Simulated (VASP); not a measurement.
# Vibrations of AlAs: a test of the settings

Aim: test the modes of AlAs against the numerical settings. The starting structure is a measured crystal structure from the Crystallography Open Database.

Calculated with VASP 6.6.1; Kohn-Sham DFT with plane waves and PAW; LDA.

### 1. The starting structure

It takes space group F-43m (No. 216, cubic). Conventional cell: a = 5.661 Å, b = 5.661 Å, c = 5.661 Å, α = 90.00°, β = 90.00°, γ = 90.00°. As has 4 Al at 2.45 Å nearest. Nearest to Al lie 4 As at 2.45 Å. Farther neighbours are not listed.

Coordinates:

```cif
data_structure
_symmetry_space_group_name_H-M 'P 1'
_symmetry_Int_Tables_number 1
_cell_length_a 4.0028
_cell_length_b 4.0028
_cell_length_c 4.0028
_cell_angle_alpha 60.000
_cell_angle_beta 60.000
_cell_angle_gamma 60.000
_cell_volume 45.35
loop_
_atom_site_label
_atom_site_type_symbol
_atom_site_fract_x
_atom_site_fract_y
_atom_site_fract_z
_atom_site_occupancy
As1 As 0.75000 0.75000 0.75000 1
Al2 Al 0.00000 0.00000 0.00000 1
```

### 2. Reference modes

The cell comes from a relaxation at this level, not shown (44.79 Å³).

The input, INCAR:

```
SYSTEM = AlAs
PREC = Accurate
ENCUT = 450
EDIFF = 1E-08
NELM = 100
ISMEAR = 0
SIGMA = 0.03
LREAL = .FALSE.
ALGO = Normal
GGA = CA
NBANDS = 10
LORBIT = 11
LWAVE = .FALSE.
LCHARG = .FALSE.
KPAR = 2
IBRION = 8
LEPSILON = .TRUE.
ISIF = 2
```

The input, POSCAR:

```
AlAs
1.0
    0.0000000000      2.8188019897      2.8188019897
    2.8188019897      0.0000000000      2.8188019897
    2.8188019897      2.8188019897      0.0000000000
As Al
1 1
Direct
    0.7500000000      0.7500000000      0.7500000000
    0.0000000000      0.0000000000      0.0000000000
```

The input, KPOINTS:

```
Automatic mesh
0
Gamma
10 10 10
0 0 0
```

Potentials, in the order of the species: As and Al (LDA family, release 64).

On the command line:

```console
$ mpirun -np 2 vasp_std
```

The log of the run:

```text
[banner, memory and clock lines left out]
running    2 mpi-ranks, on    1 nodes
 distrk:  each k-point on    1 cores,    2 groups
 distr:  one band on    1 cores,    1 groups

 POSCAR found type information on POSCAR AsAl
 POSCAR found :  2 types and       2 ions
 LDA part: xc-table for (Slater(with rela. corr.)+CA(PZ))
 , standard interpolation
 POSCAR, INCAR and KPOINTS ok, starting setup
 FFT: planning ... GRIDC
 FFT: planning ... GRID_SOFT
 FFT: planning ... GRID
 WAVECAR not read
 entering main loop
       N       E                     dE             d eps       ncg     rms          rms(c)
DAV:   1     0.108436817935E+02    0.10844E+02   -0.28427E+03   964   0.530E+02
DAV:   2    -0.100308625911E+02   -0.20875E+02   -0.20063E+02  1194   0.878E+01
DAV:   3    -0.108302326997E+02   -0.79937E+00   -0.79862E+00  1202   0.176E+01
DAV:   4    -0.108352997596E+02   -0.50671E-02   -0.50667E-02  1118   0.165E+00
DAV:   5    -0.108353549124E+02   -0.55153E-04   -0.55152E-04  1146   0.162E-01    0.340E+00
DAV:   6    -0.105768774231E+02    0.25848E+00   -0.42699E-01  1006   0.253E+00    0.192E+00
DAV:   7    -0.105192765816E+02    0.57601E-01   -0.19284E-01  1128   0.180E+00    0.666E-01
DAV:   8    -0.105157133846E+02    0.35632E-02   -0.13598E-02  1000   0.572E-01    0.913E-02
DAV:   9    -0.105156747159E+02    0.38669E-04   -0.74836E-04  1052   0.149E-01    0.418E-02
DAV:  10    -0.105156863310E+02   -0.11615E-04   -0.35916E-05  1050   0.326E-02    0.108E-02
DAV:  11    -0.105156875605E+02   -0.12296E-05   -0.25283E-06  1134   0.946E-03    0.620E-03
DAV:  12    -0.105156872160E+02    0.34449E-06   -0.15298E-06  1022   0.503E-03    0.129E-03
DAV:  13    -0.105156872194E+02   -0.33746E-08   -0.41375E-08  1098   0.136E-03
   1 F= -.10515687E+02 E0= -.10515687E+02  d E =-.522969E-15
 Linear response reoptimize wavefunctions to high precision
DAV:   1    -0.105156872177E+02    0.16589E-08   -0.50797E-09  1022   0.329E-04
DAV:   2    -0.105156872178E+02   -0.70486E-11   -0.90060E-11   542   0.693E-05
 Linear response G [H, r] |phi>, progress :
  Direction:   1
       N       E                     dE             d eps       ncg     rms
RMM:   1    -0.460365286257E+02   -0.46037E+02    0.18008E+01  2390   0.445E+01
RMM:   2    -0.361655974915E+02    0.98709E+01   -0.41160E+00  1549   0.115E+01
RMM:   3    -0.361336153606E+02    0.31982E-01   -0.10297E-01  1566   0.155E+00
RMM:   4    -0.361308019314E+02    0.28134E-02   -0.66928E-03  1662   0.237E-01
RMM:   5    -0.361303095636E+02    0.49237E-03   -0.48471E-04  1651   0.401E-02
RMM:   6    -0.361302707427E+02    0.38821E-04   -0.54462E-05  1712   0.785E-03
RMM:   7    -0.361302661815E+02    0.45612E-05   -0.10212E-05  1700   0.172E-03
RMM:   8    -0.361302655632E+02    0.61825E-06   -0.14637E-05  1691   0.564E-04
RMM:   9    -0.361302650086E+02    0.55462E-06    0.10911E-05  1390   0.327E-04
RMM:  10    -0.361302649019E+02    0.10671E-06    0.11005E-05  1121   0.288E-04
RMM:  11    -0.361302648234E+02    0.78501E-07   -0.21850E-06   989   0.287E-04
RMM:  12    -0.361302645544E+02    0.26903E-06    0.14865E-05   884   0.288E-04
RMM:  13    -0.361302640837E+02    0.47064E-06    0.33217E-06   746   0.285E-04
 Linear response G [H, r] |phi>, progress :
  Direction:   2
       N       E                     dE             d eps       ncg     rms
RMM:   1    -0.471873447372E+02   -0.47187E+02   -0.25551E+01  2375   0.431E+01
RMM:   2    -0.378087421981E+02    0.93786E+01   -0.33554E+00  1540   0.108E+01
RMM:   3    -0.377891636877E+02    0.19579E-01   -0.86223E-02  1571   0.142E+00
RMM:   4    -0.377863370978E+02    0.28266E-02   -0.64671E-03  1661   0.219E-01
RMM:   5    -0.377858457945E+02    0.49130E-03   -0.47577E-04  1648   0.376E-02
RMM:   6    -0.377858070327E+02    0.38762E-04   -0.51120E-05  1707   0.743E-03
RMM:   7    -0.377858025809E+02    0.44518E-05   -0.40697E-06  1699   0.172E-03
RMM:   8    -0.377858022900E+02    0.29093E-06    0.77563E-06  1688   0.641E-04
RMM:   9    -0.377858024920E+02   -0.20203E-06    0.63493E-06  1352   0.422E-04
RMM:  10    -0.377858022942E+02    0.19786E-06    0.16224E-05  1068   0.388E-04
RMM:  11    -0.377858024213E+02   -0.12715E-06    0.91830E-06   952   0.386E-04
RMM:  12    -0.377858022358E+02    0.18548E-06    0.55287E-06   846   0.385E-04
 Linear response G [H, r] |phi>, progress :
  Direction:   3
       N       E                     dE             d eps       ncg     rms
RMM:   1    -0.250453450534E+02   -0.25045E+02    0.19178E+02  2254   0.419E+01
RMM:   2    -0.228813256329E+02    0.21640E+01   -0.28655E+00  1531   0.994E+00
RMM:   3    -0.228874118864E+02   -0.60863E-02   -0.63402E-02  1542   0.139E+00
RMM:   4    -0.228877249371E+02   -0.31305E-03   -0.11183E-03  1631   0.217E-01
RMM:   5    -0.228877426382E+02   -0.17701E-04   -0.34389E-05  1647   0.368E-02
RMM:   6    -0.228877432300E+02   -0.59188E-06    0.16096E-06  1703   0.751E-03
RMM:   7    -0.228877432663E+02   -0.36247E-07    0.30144E-06  1676   0.170E-03
RMM:   8    -0.228877432770E+02   -0.10745E-07    0.26389E-06  1627   0.598E-04
RMM:   9    -0.228877433112E+02   -0.34123E-07    0.21275E-06  1346   0.359E-04
RMM:  10    -0.228877433081E+02    0.30895E-08    0.20885E-06  1159   0.318E-04
RMM:  11    -0.228877431072E+02    0.20085E-06    0.48694E-06   939   0.314E-04
RMM:  12    -0.228877432896E+02   -0.18243E-06    0.80520E-06   833   0.313E-04
[...]
RMM:   1    -0.113114765376E+01   -0.11311E+01   -0.48690E+00  7776   0.319E+00
RMM:   2    -0.116028945392E+01   -0.29142E-01   -0.13556E-02  5572   0.588E-01    0.147E+00
RMM:   3    -0.110610691435E+01    0.54183E-01   -0.35929E-02  5563   0.826E-01    0.810E-01
RMM:   4    -0.113626062841E+01   -0.30154E-01   -0.35818E-02  5593   0.864E-01    0.144E-01
RMM:   5    -0.114827338838E+01   -0.12013E-01   -0.10305E-03  5681   0.192E-01    0.187E-02
RMM:   6    -0.114882545661E+01   -0.55207E-03   -0.28829E-05  5838   0.304E-02    0.110E-02
RMM:   7    -0.114918128868E+01   -0.35583E-03   -0.17853E-06  5734   0.849E-03    0.811E-04
RMM:   8    -0.114918106488E+01    0.22380E-06   -0.64280E-08  6103   0.102E-03    0.406E-04
RMM:   9    -0.114918289293E+01   -0.18281E-05   -0.75865E-08  5939   0.323E-04    0.338E-05
RMM:  10    -0.114918385578E+01   -0.96285E-06   -0.14204E-07  4901   0.639E-05    0.121E-05
RMM:  11    -0.114918316739E+01    0.68839E-06    0.40813E-08  3414   0.498E-05    0.249E-06
 change of polarisation eV/A/(eV/A) component  1 :     2.137     0.647     0.361
 dielectric tensor                  component  1 :     9.632     2.616     1.459
 Linear response to external field, progress :
  Direction:   2
       N       E                     dE             d eps       ncg     rms          rms(c)
RMM:   1    -0.113145147322E+01   -0.11315E+01   -0.48720E+00  7776   0.319E+00
RMM:   2    -0.116029095015E+01   -0.28839E-01   -0.13535E-02  5568   0.588E-01    0.147E+00
RMM:   3    -0.110610917001E+01    0.54182E-01   -0.35904E-02  5562   0.825E-01    0.810E-01
RMM:   4    -0.113626446023E+01   -0.30155E-01   -0.35815E-02  5590   0.864E-01    0.144E-01
RMM:   5    -0.114827244438E+01   -0.12008E-01   -0.10319E-03  5678   0.192E-01    0.187E-02
RMM:   6    -0.114882618958E+01   -0.55375E-03   -0.29114E-05  5832   0.305E-02    0.110E-02
RMM:   7    -0.114918117513E+01   -0.35499E-03   -0.18069E-06  5739   0.849E-03    0.809E-04
RMM:   8    -0.114918137028E+01   -0.19515E-06   -0.54808E-08  6114   0.101E-03    0.406E-04
RMM:   9    -0.114918302571E+01   -0.16554E-05    0.75101E-09  5927   0.323E-04    0.344E-05
RMM:  10    -0.114918358231E+01   -0.55660E-06    0.73919E-08  4920   0.640E-05    0.120E-05
RMM:  11    -0.114918306549E+01    0.51682E-06    0.35497E-07  3360   0.498E-05    0.252E-06
 change of polarisation eV/A/(eV/A) component  2 :     0.581     2.137     0.366
 dielectric tensor                  component  2 :     2.346     9.632     1.477
 Linear response to external field, progress :
  Direction:   3
       N       E                     dE             d eps       ncg     rms          rms(c)
RMM:   1    -0.113184165251E+01   -0.11318E+01   -0.48759E+00  7776   0.319E+00
RMM:   2    -0.116028591042E+01   -0.28444E-01   -0.13608E-02  5572   0.588E-01    0.147E+00
RMM:   3    -0.110610733504E+01    0.54179E-01   -0.35934E-02  5562   0.826E-01    0.810E-01
RMM:   4    -0.113626065832E+01   -0.30153E-01   -0.35819E-02  5593   0.864E-01    0.144E-01
RMM:   5    -0.114827351615E+01   -0.12013E-01   -0.10306E-03  5679   0.192E-01    0.187E-02
RMM:   6    -0.114882520496E+01   -0.55169E-03   -0.28853E-05  5833   0.304E-02    0.110E-02
RMM:   7    -0.114918120579E+01   -0.35600E-03   -0.17861E-06  5738   0.849E-03    0.811E-04
RMM:   8    -0.114918141119E+01   -0.20540E-06   -0.63314E-08  6091   0.102E-03    0.406E-04
RMM:   9    -0.114918291024E+01   -0.14990E-05   -0.66695E-08  5932   0.323E-04    0.343E-05
RMM:  10    -0.114918351291E+01   -0.60267E-06    0.86345E-08  4901   0.640E-05    0.121E-05
RMM:  11    -0.114918325575E+01    0.25716E-06    0.88529E-08  3395   0.498E-05    0.253E-06
 change of polarisation eV/A/(eV/A) component  3 :     0.477     0.532     2.137
 dielectric tensor                  component  3 :     1.927     2.147     9.632
 Linear response DOF=           2
 Linear response progress:
  Degree of freedom:   1/  2
       N       E                     dE             d eps       ncg     rms          rms(c)
RMM:   1    -0.459087590842E-01   -0.45909E-01    0.85950E-02  7780   0.118E+00
RMM:   2    -0.461087196356E-01   -0.19996E-03   -0.10322E-03  5450   0.198E-01    0.879E-02
RMM:   3    -0.462413737228E-01   -0.13265E-03   -0.10728E-04  5603   0.438E-02    0.497E-02
RMM:   4    -0.466077458589E-01   -0.36637E-03   -0.87206E-05  5538   0.389E-02    0.635E-03
RMM:   5    -0.465992173660E-01    0.85285E-05   -0.65649E-06  5758   0.766E-03    0.218E-03
RMM:   6    -0.465937611323E-01    0.54562E-05   -0.11235E-07  5949   0.110E-03    0.128E-03
RMM:   7    -0.465907706141E-01    0.29905E-05   -0.79701E-08  5900   0.365E-04    0.182E-04
RMM:   8    -0.465906427331E-01    0.12788E-06   -0.26111E-08  6058   0.882E-05    0.186E-05
RMM:   9    -0.465906664423E-01   -0.23709E-07    0.28840E-08  6054   0.302E-05    0.312E-06
RMM:  10    -0.465906858591E-01   -0.19417E-07    0.41586E-08  6232   0.173E-05    0.216E-06
RMM:  11    -0.465906786626E-01    0.71965E-08    0.39216E-08  5305   0.152E-05    0.473E-07
 first order change of Fermi-energy   0.32954E-01
 force on displaced ion       1 direction 1 :  -9.397  -0.000  -0.000
 Born effective charge ion    1 direction 1 :  -2.146   0.000   0.000
 Linear response progress:
  Degree of freedom:   2/  2
       N       E                     dE             d eps       ncg     rms          rms(c)
RMM:   1    -0.701605445740E-02   -0.70161E-02    0.93538E-04  7931   0.538E-01
RMM:   2    -0.592900010631E-02    0.10871E-02   -0.56200E-04  5328   0.132E-01    0.494E-02
RMM:   3    -0.585916014613E-02    0.69840E-04   -0.34970E-06  5645   0.243E-02    0.300E-02
RMM:   4    -0.582802436838E-02    0.31136E-04   -0.16139E-05  5541   0.203E-02    0.219E-03
RMM:   5    -0.581999007225E-02    0.80343E-05   -0.48592E-07  5800   0.288E-03    0.671E-04
RMM:   6    -0.581731016441E-02    0.26799E-05   -0.18597E-07  5785   0.836E-04    0.225E-04
RMM:   7    -0.581690947309E-02    0.40069E-06   -0.31898E-07  5843   0.220E-04    0.414E-05
RMM:   8    -0.581686763323E-02    0.41840E-07   -0.31613E-08  5929   0.409E-05    0.170E-05
RMM:   9    -0.581688444331E-02   -0.16810E-07   -0.13904E-08  6031   0.202E-05    0.246E-06
RMM:  10    -0.581688172484E-02    0.27185E-08    0.88151E-09  5919   0.104E-05    0.714E-07
 first order change of Fermi-energy  -0.32672E-01
 force on displaced ion       2 direction 1 :  -9.401  -0.000  -0.000
 Born effective charge ion    2 direction 1 :   2.121   0.000   0.000
 Born effective charges drift removed
 Linear response finished
```

It took 3 min on 2 MPI ranks of Intel Xeon Platinum 8259CL at 2.50GHz (Skylake/Cascade Lake), shared host; peak memory 0.55 GiB.

Lines that name or quote the potential files are left out of all logs, and their timing lines are given in words.

From OUTCAR (step 2):

```text
ion  position               nearest neighbor table
   1  0.750  0.750  0.750-   2 2.44   2 2.44   2 2.44   2 2.44
   2  0.000  0.000  0.000-   1 2.44   1 2.44   1 2.44   1 2.44

  LATTYP: Found a face centered cubic cell.
 ALAT       =     5.6376039794

 Subroutine GETGRP returns: Found 24 space group operations
 (whereof 24 operations were pure point group operations)

The static configuration has the point symmetry T_d .

 Found     47 irreducible k-points:

   k-points           NKPTS =     47   k-points in BZ     NKDIM =     47   number of bands    NBANDS=     10

   dimension x,y,z NGX =    28 NGY =   28 NGZ =   28
   dimension x,y,z NGXF=    56 NGYF=   56 NGZF=   56

   ENCUT  =  450.0 eV  33.07 Ry    5.75 a.u.   6.90  6.90  6.90*2*pi/ulx,y,z

   NELECT =       8.0000    total number of electrons

 k-points in reciprocal lattice and weights: Automatic mesh
   0.00000000  0.00000000  0.00000000       0.001
   0.10000000  0.00000000  0.00000000       0.008
   0.20000000  0.00000000  0.00000000       0.008
   0.30000000  0.00000000  0.00000000       0.008
   0.40000000  0.00000000  0.00000000       0.008
   0.50000000  0.00000000  0.00000000       0.004
   0.10000000  0.10000000  0.00000000       0.006
   0.20000000  0.10000000  0.00000000       0.024
   0.30000000  0.10000000  0.00000000       0.024
[...]
-0.30000000  0.40000000  0.20000000       0.024
  -0.30000000  0.50000000  0.20000000       0.012

 average (electrostatic) potential at core
       1 -52.8951       2 -74.2544

  Total       -0.0008458     -0.0008458     -0.0008458      0.0000000      0.0000000     -0.0000000
  in kB       -0.0302532     -0.0302532     -0.0302532      0.0000000      0.0000000     -0.0000000
  external PRESSURE =      -0.0302532 kB  Pullay stress =       0.0000000 kB

  energy-cutoff  :      450.00
  volume of cell :       44.79
      direct lattice vectors                 reciprocal lattice vectors
     0.000000000  2.818801990  2.818801990    -0.177380320  0.177380320  0.177380320
     2.818801990  0.000000000  2.818801990     0.177380320 -0.177380320  0.177380320
     2.818801990  2.818801990  0.000000000     0.177380320  0.177380320 -0.177380320

 POSITION                                       TOTAL-FORCE (eV/Angst)
 -----------------------------------------------------------------------------------
      4.22820      4.22820      4.22820         0.000000      0.000000      0.000000
      0.00000      0.00000      0.00000        -0.000000     -0.000000     -0.000000
 -----------------------------------------------------------------------------------
    total drift:                               -0.000000     -0.000000     -0.000000

 MACROSCOPIC STATIC DIELECTRIC TENSOR (including local field effects in DFT)
 ------------------------------------------------------
           9.632235     0.000000    -0.000000
           0.000000     9.632235     0.000000
          -0.000000     0.000000     9.632235
 ------------------------------------------------------

 PIEZOELECTRIC TENSOR (including local field effects)  for field in x, y, z        (C/m^2)
          XX          YY          ZZ          XY          YZ          ZX
  --------------------------------------------------------------------------------
  x     0.00000    -0.00000     0.00000     0.00000     0.66217     0.00000
  y    -0.00000     0.00000     0.00000     0.00000     0.00000     0.66217
  z    -0.00000     0.00000     0.00000     0.66217     0.00000     0.00000

 BORN EFFECTIVE CHARGES (including local field effects) (in |e|, cummulative output)
 ---------------------------------------------------------------------------------
 ion    1
    1    -2.13571     0.00000     0.00000
    2     0.00000    -2.13571     0.00000
    3    -0.00000    -0.00000    -2.13571
 ion    2
    1     2.13571     0.00000     0.00000
    2     0.00000     2.13571     0.00000
    3     0.00000     0.00000     2.13571

 Eigenvectors and eigenvalues of the dynamical matrix
 ----------------------------------------------------

   1 f  =   10.761558 THz    67.616865 2PiTHz  358.966946 cm-1    44.506209 meV
             X         Y         Z           dx          dy          dz
      4.228203  4.228203  4.228203     0.514474   -0.000000   -0.000000
      0.000000  0.000000  0.000000    -0.857506   -0.000000    0.000000

   2 f  =   10.761558 THz    67.616865 2PiTHz  358.966946 cm-1    44.506209 meV
             X         Y         Z           dx          dy          dz
      4.228203  4.228203  4.228203     0.000000    0.000000   -0.514474
      0.000000  0.000000  0.000000     0.000000    0.000000    0.857506

   3 f  =   10.761558 THz    67.616865 2PiTHz  358.966946 cm-1    44.506209 meV
             X         Y         Z           dx          dy          dz
      4.228203  4.228203  4.228203     0.000000   -0.514474   -0.000000
      0.000000  0.000000  0.000000     0.000000    0.857506   -0.000000

   4 f/i=    0.001078 THz     0.006775 2PiTHz    0.035966 cm-1     0.004459 meV
             X         Y         Z           dx          dy          dz
      4.228203  4.228203  4.228203    -0.840242    0.030279    0.168504
      0.000000  0.000000  0.000000    -0.504116    0.018166    0.101096

   5 f/i=    0.001078 THz     0.006775 2PiTHz    0.035966 cm-1     0.004459 meV
             X         Y         Z           dx          dy          dz
      4.228203  4.228203  4.228203     0.005526    0.848345   -0.124886
      0.000000  0.000000  0.000000     0.003315    0.508977   -0.074927

   6 f/i=    0.001078 THz     0.006775 2PiTHz    0.035966 cm-1     0.004459 meV
             X         Y         Z           dx          dy          dz
      4.228203  4.228203  4.228203     0.171113    0.121286    0.831461
      0.000000  0.000000  0.000000     0.102662    0.072767    0.498847

 MACROSCOPIC STATIC DIELECTRIC TENSOR IONIC CONTRIBUTION
 ------------------------------------------------------
           1.960405     0.000000     0.000000
           0.000000     1.960405     0.000000
           0.000000     0.000000     1.960405
 ------------------------------------------------------

 ELASTIC MODULI CONTR FROM IONIC RELAXATION (kBar)
 Direction    XX          YY          ZZ          XY          YZ          ZX
 --------------------------------------------------------------------------------
 XX          -0.0000      0.0000      0.0000      0.0000     -0.0000      0.0000
 YY           0.0000     -0.0000      0.0000      0.0000      0.0000     -0.0000
 ZZ           0.0000      0.0000     -0.0000     -0.0000      0.0000      0.0000
 XY           0.0000      0.0000     -0.0000   -237.3559      0.0000      0.0000
 YZ          -0.0000      0.0000      0.0000      0.0000   -237.3559      0.0000
 ZX           0.0000     -0.0000      0.0000      0.0000      0.0000   -237.3559
 --------------------------------------------------------------------------------

 PIEZOELECTRIC TENSOR IONIC CONTR  for field in x, y, z        (C/m^2)
          XX          YY          ZZ          XY          YZ          ZX
  --------------------------------------------------------------------------------
  x    -0.00000     0.00000     0.00000     0.00000    -0.64187     0.00000
  y     0.00000    -0.00000     0.00000     0.00000     0.00000    -0.64187
  z     0.00000     0.00000    -0.00000    -0.64187    -0.00000    -0.00000
```

Energies printed during the response cycles are not total energies of the cell.

Reference: the zone-centre mode is T2 359.0 cm⁻¹.

[end of part 1 of 2]

[Lines on the potential files, build, host, timing and source positions are cut from VASP's logs without a mark.]

[Logs are printed without paths, hosts, clocks, repeated set-up lines and the standing remarks that a program may print on its own settings, such as how far it seeks lower states.]

[Hosts, paths, dates, database ids (printed as entryN), source tags and the programs' standing remarks are cut or masked in the printed files.]
